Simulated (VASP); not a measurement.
# Band-edge properties of BeSe, part 2 of 6

Aim: the gap of BeSe, the masses at its band edges and their response to strain. The start is a cell from a database of measured crystal structures.

VASP 6.6.1, plane waves and PAW; the level of theory is named at each step.

So far, least gap on mesh and path (eV): step 3 (bands on a dense mesh) 2.38.

The database entry behind the starting cell differs from later determinations by our own check (about 1.3 % short), so it need not match the best structure at ambient conditions.

### 4. Effective masses

Level of this step: LDA; plane waves and PAW (Be, Se) (VASP).

Masses follow from the curvature at each edge; two step lengths test the parabola and the numerical noise.

Contents of INCAR:

```
SYSTEM = BeSe
PREC = Accurate
ENCUT = 400
EDIFF = 1E-08
NELM = 100
ISMEAR = 0
SIGMA = 0.02
LREAL = .FALSE.
ALGO = Normal
GGA = CA
NBANDS = 10
LORBIT = 11
LWAVE = .FALSE.
LCHARG = .FALSE.
KPAR = 4
```

Contents of POSCAR:

```
BeSe
1.0
    0.0000000000      2.5350000000      2.5350000000
    2.5350000000      0.0000000000      2.5350000000
    2.5350000000      2.5350000000      0.0000000000
Be Se
1 1
Direct
    0.0000000000      0.0000000000      0.0000000000
    0.2500000000      0.2500000000      0.2500000000
```

Contents of KPOINTS:

```
Automatic mesh
0
Gamma
10 10 10
0 0 0
```

Contents of KPOINTS_OPT:

```
points round the band edges
26
Reciprocal
  0.0000000000   0.0000000000   0.0000000000 1
  0.5000000000   0.5000000000   0.0000000000 1
 -0.0000000000  -0.0032276622  -0.0032276622 1
  0.0000000000   0.0032276622   0.0032276622 1
 -0.0032276622   0.0000000000  -0.0032276622 1
  0.0032276622   0.0000000000   0.0032276622 1
 -0.0032276622  -0.0032276622   0.0000000000 1
  0.0032276622   0.0032276622   0.0000000000 1
 -0.0000000000  -0.0121037334  -0.0121037334 1
  0.0000000000   0.0121037334   0.0121037334 1
 -0.0121037334   0.0000000000  -0.0121037334 1
  0.0121037334   0.0000000000   0.0121037334 1
 -0.0121037334  -0.0121037334   0.0000000000 1
  0.0121037334   0.0121037334   0.0000000000 1
  0.5000000000   0.4967723378  -0.0032276622 1
  0.5000000000   0.5032276622   0.0032276622 1
  0.4967723378   0.5000000000  -0.0032276622 1
  0.5032276622   0.5000000000   0.0032276622 1
  0.4967723378   0.4967723378   0.0000000000 1
  0.5032276622   0.5032276622   0.0000000000 1
  0.5000000000   0.4878962666  -0.0121037334 1
  0.5000000000   0.5121037334   0.0121037334 1
  0.4878962666   0.5000000000  -0.0121037334 1
  0.5121037334   0.5000000000   0.0121037334 1
  0.4878962666   0.4878962666   0.0000000000 1
  0.5121037334   0.5121037334   0.0000000000 1
```

The projector-augmented-wave data sets are Be and Se (LDA family, release 64).

Command:

```sh
mpirun -np 4 vasp_std
```

Output:

```text
[... set-up lines as in an earlier step ...]
 entering main loop
       N       E                     dE             d eps       ncg     rms          rms(c)
[... 9 cycles as in an earlier step ...]
DAV:  10    -0.100085925668E+02   -0.11142E-05   -0.32380E-06  1102   0.903E-03    0.273E-03
DAV:  11    -0.100085926408E+02   -0.74008E-07   -0.65183E-07  1116   0.376E-03    0.317E-03
DAV:  12    -0.100085926257E+02    0.15132E-07   -0.45509E-08  1104   0.136E-03    0.247E-04
DAV:  13    -0.100085926270E+02   -0.13010E-08   -0.47717E-09   624   0.365E-04
   1 F= -.10008593E+02 E0= -.10008593E+02  d E =-.794112E-25
 Start KPOINTS_OPT (optional k-point list driver)
k-point batch [1-26\26]
       N       E                     dE             ncg
DAV:   1     0.919589790257E+03   -0.35060E+04      520
DAV:   2     0.201858085427E+03   -0.71773E+03      784
DAV:   3     0.182255971779E+03   -0.19602E+02      692
DAV:   4     0.182215090164E+03   -0.40882E-01      662
DAV:   5     0.182214998257E+03   -0.91907E-04      648
DAV:   6     0.182214997788E+03   -0.46855E-06      670
DAV:   7     0.182214997784E+03   -0.43700E-08      642
```

Elapsed: 2.6 s, on 4 MPI ranks of Intel Xeon 6975P-C (Granite Rapids), shared host; peak memory 0.51 GiB; 7.1 s of CPU time.

Parts of OUTCAR (step 4):

```text
The static configuration has the point symmetry T_d .

 Found     47 irreducible k-points:

   NELECT =       8.0000    total number of electrons

 E-fermi :   3.8848

 k-point     1 :       0.0000    0.0000    0.0000
  band No.  band energies     occupation
      1     -10.3547      2.00000
      2       3.7470      2.00000
      3       3.7470      2.00000
      4       3.7470      2.00000
      5       8.2640      0.00000
      6       8.6794      0.00000
      7       8.6794      0.00000
      8       8.6794      0.00000
      9      15.8393      0.00000
    ...

 k-point     2 :       0.1000    0.0000    0.0000
  band No.  band energies     occupation
      1     -10.2494      2.00000
      2       2.7826      2.00000
      3       3.5941      2.00000
      4       3.5941      2.00000
      5       8.3410      0.00000
      6       8.9293      0.00000
      7       8.9293      0.00000
      8       9.5921      0.00000
      9      15.6221      0.00000
    ...

  Total        0.1734095      0.1734095      0.1734095      0.0000000     -0.0000000     -0.0000000
  in kB        8.5274577      8.5274577      8.5274577      0.0000000     -0.0000000     -0.0000000
  external PRESSURE =       8.5274577 kB  Pullay stress =       0.0000000 kB

 POSITION                                       TOTAL-FORCE (eV/Angst)
 -----------------------------------------------------------------------------------
      0.00000      0.00000      0.00000        -0.000000     -0.000000     -0.000000
      1.26750      1.26750      1.26750         0.000000      0.000000      0.000000
 -----------------------------------------------------------------------------------
    total drift:                               -0.000000     -0.000000     -0.000000

  FREE ENERGIE OF THE ION-ELECTRON SYSTEM (eV)
  ---------------------------------------------------
  free  energy   TOTEN  =       -10.0085926270 eV

  energy  without entropy=      -10.0085926270  energy(sigma->0) =      -10.00859263

[... 9 parts as in an earlier step ...]

[... 5 further parts left out ...]
```

Numbers from this step:

| Quantity | Value |
| --- | --- |
| electronic steps | 13 |
| bands | 10 |
| irreducible k points | 47 |
| Fermi energy | 3.885 eV |
| pressure | 0.8527 GPa |

Central differences; holes have negative curvature. Effective masses along the Cartesian axes:

```csv
edge,band from the gap,direction,step (Å⁻¹),mass (electron masses)
VBM,-1,x,0.008,-0.4401
VBM,-2,x,0.008,-0.4399
VBM,-3,x,0.008,-0.2397
VBM,-1,y,0.008,-0.4401
VBM,-2,y,0.008,-0.4399
VBM,-3,y,0.008,-0.2397
VBM,-1,z,0.008,-0.4401
VBM,-2,z,0.008,-0.4399
VBM,-3,z,0.008,-0.2397
VBM,-1,x,0.03,-0.4411
VBM,-2,x,0.03,-0.4411
VBM,-3,x,0.03,-0.2411
VBM,-1,y,0.03,-0.4411
VBM,-2,y,0.03,-0.4411
VBM,-3,y,0.03,-0.2411
VBM,-1,z,0.03,-0.4411
VBM,-2,z,0.03,-0.4411
VBM,-3,z,0.03,-0.2411
CBM,1,x,0.008,0.2561
CBM,1,y,0.008,0.2561
CBM,1,z,0.008,0.8312
CBM,1,x,0.03,0.2564
CBM,1,y,0.03,0.2564
CBM,1,z,0.03,0.8315
```

The run ends at a pressure of 0.85 GPa.

### 5. Bands with spin-orbit coupling

This step: LDA, spin-orbit coupling; plane waves and PAW (Be, Se) (VASP 6.6.1).

Spin-orbit coupling can split and shift the band edges, more so for heavy elements, so the bands are solved again with spinors.

Contents of INCAR:

```
SYSTEM = BeSe
PREC = Accurate
ENCUT = 400
EDIFF = 1E-06
NELM = 100
ISMEAR = 0
SIGMA = 0.02
LREAL = .FALSE.
ALGO = Normal
GGA = CA
LNONCOLLINEAR = .TRUE.
MAGMOM = 0 0 0 0 0 0
NBANDS = 20
GGA_COMPAT = .FALSE.
LASPH = .TRUE.
LSORBIT = .TRUE.
LORBIT = 11
LWAVE = .FALSE.
LCHARG = .FALSE.
KPAR = 4
ISIF = 2
```

POSCAR is that of step 4.

KPOINTS is that of step 4.

Contents of KPOINTS_OPT:

```
Line mode
16
Line-mode
Reciprocal
  0.00000000   0.00000000   0.00000000 GAMMA
  0.50000000   0.00000000   0.50000000 X

  0.50000000   0.00000000   0.50000000 X
  0.50000000   0.25000000   0.75000000 W

  0.50000000   0.25000000   0.75000000 W
  0.37500000   0.37500000   0.75000000 K

  0.37500000   0.37500000   0.75000000 K
  0.00000000   0.00000000   0.00000000 GAMMA

  0.00000000   0.00000000   0.00000000 GAMMA
  0.50000000   0.50000000   0.50000000 L

  0.50000000   0.50000000   0.50000000 L
  0.62500000   0.25000000   0.62500000 U

  0.62500000   0.25000000   0.62500000 U
  0.50000000   0.25000000   0.75000000 W

  0.50000000   0.25000000   0.75000000 W
  0.50000000   0.50000000   0.50000000 L

  0.50000000   0.50000000   0.50000000 L
  0.37500000   0.37500000   0.75000000 K

  0.62500000   0.25000000   0.62500000 U
  0.50000000   0.00000000   0.50000000 X
```

Command:

```sh
mpirun -np 4 vasp_ncl
```

Output:

```text
[... set-up lines as in an earlier step ...]
 entering main loop
       N       E                     dE             d eps       ncg     rms          rms(c)
DAV:   1     0.205329654649E+02    0.20533E+02   -0.27180E+03  2920   0.554E+02
DAV:   2    -0.858437082384E+01   -0.29117E+02   -0.26888E+02  4068   0.115E+02
DAV:   3    -0.102279940791E+02   -0.16436E+01   -0.16318E+01  3600   0.264E+01
DAV:   4    -0.102375149835E+02   -0.95209E-02   -0.95190E-02  3572   0.230E+00
DAV:   5    -0.102375532241E+02   -0.38241E-04   -0.38240E-04  3396   0.151E-01    0.376E+00
DAV:   6    -0.100886607973E+02    0.14889E+00   -0.48207E-02  3360   0.143E+00    0.227E+00
DAV:   7    -0.100257217308E+02    0.62939E-01   -0.79714E-02  3452   0.185E+00    0.579E-01
DAV:   8    -0.100260795666E+02   -0.35784E-03   -0.34512E-03  3316   0.375E-01    0.220E-01
DAV:   9    -0.100260688108E+02    0.10756E-04   -0.39265E-04  3308   0.146E-01    0.749E-02
DAV:  10    -0.100260558187E+02    0.12992E-04   -0.21185E-05  3400   0.311E-02    0.215E-02
DAV:  11    -0.100260583549E+02   -0.25363E-05   -0.27179E-06  3320   0.105E-02    0.234E-03
DAV:  12    -0.100260583321E+02    0.22873E-07   -0.12890E-07  1984   0.287E-03
   1 F= -.10026058E+02 E0= -.10026058E+02  d E =-.797535E-15  mag=     0.0000    -0.0000     0.0000
 Start KPOINTS_OPT (optional k-point list driver)
k-point batch [1-73\160]
       N       E                     dE             ncg
DAV:   1     0.133553940444E+04   -0.11738E+05     2920
DAV:   2    -0.754784584145E+03   -0.20903E+04     4100
DAV:   3    -0.868124612856E+03   -0.11334E+03     3608
DAV:   4    -0.868721073412E+03   -0.59646E+00     3448
DAV:   5    -0.868723478957E+03   -0.24055E-02     3416
DAV:   6    -0.868723498024E+03   -0.19067E-04     3556
DAV:   7    -0.868723498211E+03   -0.18746E-06     2824
[...]
k-point batch [147-160\160]
       N       E                     dE             ncg
DAV:   1     0.158220187040E+05   -0.36626E+04      560
DAV:   2     0.154376479120E+05   -0.38437E+03      796
DAV:   3     0.154198671995E+05   -0.17781E+02      764
DAV:   4     0.154197805150E+05   -0.86684E-01      740
DAV:   5     0.154197801794E+05   -0.33555E-03      716
DAV:   6     0.154197801771E+05   -0.23482E-05      740
DAV:   7     0.154197801771E+05   -0.18121E-07      624
```

The job ended after 23 s (4 MPI ranks; peak memory 0.89 GiB).

OUTCAR, selected parts (step 5):

```text
   k-points           NKPTS =     73   k-points in BZ     NKDIM =     73   number of bands    NBANDS=     20

   NELECT =       8.0000    total number of electrons

 E-fermi :   3.9935

 k-point     1 :       0.0000    0.0000    0.0000
  band No.  band energies     occupation
    ...
      4       3.4434      1.00000
      5       3.8954      1.00000
      6       3.8954      1.00000
      7       3.8954      1.00000
      8       3.8954      1.00000
      9       8.2645      0.00000
     10       8.2645      0.00000
     11       8.6651      0.00000
     12       8.6651      0.00000
     13       8.6871      0.00000
    ...

  Total        0.1762856      0.1762856      0.1762856      0.0000000      0.0000000      0.0000000
  in kB        8.6688924      8.6688924      8.6688924      0.0000000      0.0000000      0.0000000
  external PRESSURE =       8.6688924 kB  Pullay stress =       0.0000000 kB

 POSITION                                       TOTAL-FORCE (eV/Angst)
 -----------------------------------------------------------------------------------
      0.00000      0.00000      0.00000         0.000000      0.000000      0.000000
      1.26750      1.26750      1.26750        -0.000000     -0.000000     -0.000000
 -----------------------------------------------------------------------------------
    total drift:                               -0.000000     -0.000000     -0.000000

  FREE ENERGIE OF THE ION-ELECTRON SYSTEM (eV)
  ---------------------------------------------------
  free  energy   TOTEN  =       -10.0260583321 eV

  energy  without entropy=      -10.0260583321  energy(sigma->0) =      -10.02605833

 Spin-Orbit-Coupling matrix elements
 Ion:    1  E_soc:     -0.0000052
 Ion:    2  E_soc:     -0.0351012

 magnetization (x)
# of ion       s       p       d       tot
------------------------------------------
    1        0.000   0.000   0.000   0.000
    2       -0.000  -0.000   0.000  -0.000
--------------------------------------------------
tot         -0.000   0.000   0.000   0.000

 magnetization (y)
# of ion       s       p       d       tot
------------------------------------------
    1        0.000   0.000   0.000   0.000
    2        0.000   0.000  -0.000   0.000
--------------------------------------------------
tot          0.000   0.000  -0.000   0.000

 magnetization (z)
# of ion       s       p       d       tot
------------------------------------------
    1       -0.000  -0.000   0.000  -0.000
    2        0.000  -0.000   0.000  -0.000
--------------------------------------------------
tot         -0.000  -0.000   0.000  -0.000

[... 7 parts as in an earlier step ...]

[... 9 further parts left out ...]
```

LASPH is switched on together with spin-orbit coupling, so the change from the scalar run holds both.

Numbers from this step:

| Quantity | Value |
| --- | --- |
| electronic steps | 12 |
| bands | 20 |
| irreducible k points | 73 |
| free energy (TOTEN) | -10.03 eV |
| Fermi energy | 3.994 eV |
| pressure | 0.8669 GPa |
| least gap on mesh and path | 2.227 eV |
| least direct gap on mesh and path | 4.369 eV |

The spin moment in the PAW sphere vanishes on all atoms.

On-site spin-orbit energy by atom:

```csv
atom,on-site spin-orbit energy (eV)
Be1,0.0000
Se2,-0.0351
```

Electronic bands along the path, in eV, zero at the valence-band top; v1 is the highest filled band, c1 the lowest empty one:

```csv
point,v4,v3,v2,v1,c1,c2,c3,c4
Γ,0.00,0.00,0.00,0.00,4.37,4.37,4.77,4.77
0.53 of the way,-2.14,-2.14,-1.93,-1.93,3.36,3.36,5.42,5.42
X,-3.07,-3.07,-2.88,-2.88,2.23,2.23,3.97,3.97
0.53 of the way,-3.62,-3.56,-3.37,-3.36,3.65,3.65,5.15,5.18
W,-4.34,-4.14,-3.68,-3.67,5.91,5.91,7.00,7.00
0.47 of the way,-4.40,-4.28,-3.13,-3.11,4.52,4.54,6.76,6.80
K,-4.50,-4.40,-2.51,-2.51,3.44,3.45,6.64,6.69
0.47 of the way,-2.71,-2.68,-0.91,-0.91,5.20,5.20,6.15,6.15
Γ,0.00,0.00,0.00,0.00,4.37,4.37,4.77,4.77
0.47 of the way,-0.89,-0.89,-0.63,-0.63,4.38,4.38,5.65,5.65
L,-1.42,-1.42,-1.17,-1.17,4.27,4.27,5.74,5.74
0.47 of the way,-2.79,-2.77,-1.76,-1.76,4.48,4.49,6.55,6.55
U,-4.50,-4.40,-2.51,-2.51,3.44,3.45,6.64,6.69
0.47 of the way,-4.42,-4.31,-3.02,-2.99,4.29,4.31,6.74,6.78
W,-4.34,-4.14,-3.68,-3.67,5.91,5.91,7.00,7.00
0.53 of the way,-3.03,-3.00,-2.06,-2.02,5.18,5.19,5.52,5.58
L,-1.42,-1.42,-1.17,-1.17,4.27,4.27,5.74,5.74
0.47 of the way,-2.79,-2.77,-1.76,-1.76,4.48,4.49,6.55,6.55
K,-4.50,-4.40,-2.51,-2.51,3.44,3.45,6.64,6.69
jump to U,-4.50,-4.40,-2.51,-2.51,3.44,3.45,6.64,6.69
0.47 of the way,-3.64,-3.61,-2.83,-2.83,2.79,2.80,4.71,4.73
X,-3.07,-3.07,-2.88,-2.88,2.23,2.23,3.97,3.97
```

Of the projections kept (Be, Se), the largest for each band there; the rest of the weight can lie on other orbitals:

```csv
point,v4,v3,v2,v1,c1,c2,c3,c4
Γ,Se 0.89,Se 0.89,Se 0.89,Se 0.89,Se 0.63,Se 0.63,Be 0.73,Be 0.73
X,Se 0.74,Se 0.74,Se 0.73,Se 0.73,Be 0.51,Be 0.51,Be 0.60,Be 0.60
W,Se 0.79,Se 0.78,Se 0.69,Se 0.70,Se 0.94,Se 0.95,Be 0.71,Be 0.71
K,Se 0.71,Se 0.73,Se 0.75,Se 0.75,Be 0.52,Be 0.52,Se 0.53,Se 0.53
Γ,Se 0.89,Se 0.89,Se 0.89,Se 0.89,Se 0.63,Se 0.63,Be 0.73,Be 0.73
L,Se 0.80,Se 0.80,Se 0.79,Se 0.79,Be 0.57,Be 0.57,Be 0.58,Be 0.58
```

### 6. Effective masses with spin-orbit coupling

The masses are taken again with the coupling, at the edges of the step before.

Changes to INCAR since step 5:

```diff
@@ -3,3 +3,3 @@
 ENCUT = 400
-EDIFF = 1E-06
+EDIFF = 1E-08
 NELM = 100
@@ -20,2 +20 @@
 KPAR = 4
-ISIF = 2
```

POSCAR is that of step 5.

KPOINTS is that of step 5.

Contents of KPOINTS_OPT:

```
points round the band edges
26
Reciprocal
  0.0000000000   0.0000000000   0.0000000000 1
  0.5000000000   0.5000000000   0.0000000000 1
 -0.0000000000  -0.0032276622  -0.0032276622 1
  0.0000000000   0.0032276622   0.0032276622 1
 -0.0032276622   0.0000000000  -0.0032276622 1
  0.0032276622   0.0000000000   0.0032276622 1
 -0.0032276622  -0.0032276622   0.0000000000 1
  0.0032276622   0.0032276622   0.0000000000 1
 -0.0000000000  -0.0121037334  -0.0121037334 1
  0.0000000000   0.0121037334   0.0121037334 1
 -0.0121037334   0.0000000000  -0.0121037334 1
  0.0121037334   0.0000000000   0.0121037334 1
 -0.0121037334  -0.0121037334   0.0000000000 1
  0.0121037334   0.0121037334   0.0000000000 1
  0.5000000000   0.4967723378  -0.0032276622 1
  0.5000000000   0.5032276622   0.0032276622 1
  0.4967723378   0.5000000000  -0.0032276622 1
  0.5032276622   0.5000000000   0.0032276622 1
  0.4967723378   0.4967723378   0.0000000000 1
  0.5032276622   0.5032276622   0.0000000000 1
  0.5000000000   0.4878962666  -0.0121037334 1
  0.5000000000   0.5121037334   0.0121037334 1
  0.4878962666   0.5000000000  -0.0121037334 1
  0.5121037334   0.5000000000   0.0121037334 1
  0.4878962666   0.4878962666   0.0000000000 1
  0.5121037334   0.5121037334   0.0000000000 1
```

Command:

```sh
mpirun -np 4 vasp_ncl
```

Output:

```text
[... set-up lines as in an earlier step ...]
 entering main loop
       N       E                     dE             d eps       ncg     rms          rms(c)
[... 11 cycles as in an earlier step ...]
DAV:  12    -0.100260583329E+02    0.21993E-07   -0.13786E-07  3492   0.287E-03    0.299E-03
DAV:  13    -0.100260583343E+02   -0.14121E-08   -0.24793E-08  3516   0.987E-04
   1 F= -.10026058E+02 E0= -.10026058E+02  d E =-.784288E-15  mag=    -0.0000     0.0000    -0.0000
 Start KPOINTS_OPT (optional k-point list driver)
k-point batch [1-26\26]
       N       E                     dE             ncg
DAV:   1     0.763576858177E+03   -0.29659E+04     1040
DAV:   2    -0.418631913204E+02   -0.80544E+03     1440
DAV:   3    -0.812801550157E+02   -0.39417E+02     1360
DAV:   4    -0.814624915171E+02   -0.18234E+00     1304
DAV:   5    -0.814634131627E+02   -0.92165E-03     1232
DAV:   6    -0.814634215136E+02   -0.83510E-05     1300
DAV:   7    -0.814634216155E+02   -0.10191E-06     1256
DAV:   8    -0.814634216168E+02   -0.12880E-08     1048
```

Wall time 14 s (4 MPI ranks); peak memory 0.9 GiB.

Parts of OUTCAR (step 6):

```text
   NELECT =       8.0000    total number of electrons

 E-fermi :   3.9935

 k-point     1 :       0.0000    0.0000    0.0000
  band No.  band energies     occupation
    ...
      4       3.4435      1.00000
      5       3.8954      1.00000
      6       3.8954      1.00000
      7       3.8954      1.00000
      8       3.8954      1.00000
      9       8.2646      0.00000
     10       8.2646      0.00000
     11       8.6651      0.00000
     12       8.6651      0.00000
     13       8.6871      0.00000
    ...

  Total        0.1767076      0.1767076      0.1767076      0.0000000     -0.0000000     -0.0000000
  in kB        8.6896450      8.6896450      8.6896450      0.0000000     -0.0000000     -0.0000000
  external PRESSURE =       8.6896450 kB  Pullay stress =       0.0000000 kB

  FREE ENERGIE OF THE ION-ELECTRON SYSTEM (eV)
  ---------------------------------------------------
  free  energy   TOTEN  =       -10.0260583343 eV

  energy  without entropy=      -10.0260583343  energy(sigma->0) =      -10.02605833

 Spin-Orbit-Coupling matrix elements
 Ion:    1  E_soc:     -0.0000052
 Ion:    2  E_soc:     -0.0351016

 magnetization (x)
# of ion       s       p       d       tot
------------------------------------------
    1       -0.000   0.000   0.000   0.000
    2        0.000  -0.000   0.000   0.000
--------------------------------------------------
tot         -0.000   0.000   0.000   0.000

 magnetization (y)
# of ion       s       p       d       tot
------------------------------------------
    1        0.000  -0.000   0.000   0.000
    2        0.000   0.000  -0.000  -0.000
--------------------------------------------------
tot          0.000  -0.000  -0.000   0.000

 magnetization (z)
# of ion       s       p       d       tot
------------------------------------------
    1       -0.000   0.000   0.000  -0.000
    2        0.000  -0.000  -0.000  -0.000
--------------------------------------------------
tot         -0.000  -0.000  -0.000  -0.000

[... 10 parts as in an earlier step ...]

[... 8 further parts left out ...]
```

Numbers from this step:

```
electronic steps : 13
pressure         : 0.8690 GPa
```

The spin moment in the PAW sphere vanishes on all atoms.

On-site spin-orbit energy by atom:

```csv
atom,on-site spin-orbit energy (eV)
Be1,0.0000
Se2,-0.0351
```

Central differences; holes have negative curvature. Effective masses along the Cartesian axes:

```csv
edge,band from the gap,direction,step (Å⁻¹),mass (electron masses)
VBM,-1,x,0.008,-0.4237
VBM,-2,x,0.008,-0.4237
VBM,-3,x,0.008,-0.2711
VBM,-4,x,0.008,-0.2711
VBM,-1,y,0.008,-0.4238
VBM,-2,y,0.008,-0.4238
VBM,-3,y,0.008,-0.2711
VBM,-4,y,0.008,-0.2711
VBM,-1,z,0.008,-0.4238
VBM,-2,z,0.008,-0.4238
VBM,-3,z,0.008,-0.2711
VBM,-4,z,0.008,-0.2711
VBM,-1,x,0.03,-0.4248
VBM,-2,x,0.03,-0.4248
VBM,-3,x,0.03,-0.2728
VBM,-4,x,0.03,-0.2728
VBM,-1,y,0.03,-0.4248
VBM,-2,y,0.03,-0.4248
VBM,-3,y,0.03,-0.2728
VBM,-4,y,0.03,-0.2728
VBM,-1,z,0.03,-0.4248
VBM,-2,z,0.03,-0.4248
VBM,-3,z,0.03,-0.2728
VBM,-4,z,0.03,-0.2728
CBM,1,x,0.008,0.2584
CBM,2,x,0.008,0.2539
CBM,1,y,0.008,0.2584
CBM,2,y,0.008,0.2539
CBM,1,z,0.008,0.8312
CBM,2,z,0.008,0.8312
CBM,1,x,0.03,0.257
CBM,2,x,0.03,0.2558
CBM,1,y,0.03,0.257
CBM,2,y,0.03,0.2558
CBM,1,z,0.03,0.8315
CBM,2,z,0.03,0.8315
```

[end of part 2 of 6]

[Lines on the potential files, build, host, timing and source positions are cut from VASP's logs without a mark.]

[Logs are printed without paths, hosts, clocks, repeated set-up lines and the standing remarks that a program may print on its own settings, such as how far it seeks lower states.]

[Hosts, paths, dates, database ids (printed as entryN), source tags and the programs' standing remarks are cut or masked in the printed files.]

[In band tables of VASP the shares of atoms and orbitals are scaled to a sum of 1 inside the atoms' spheres.]
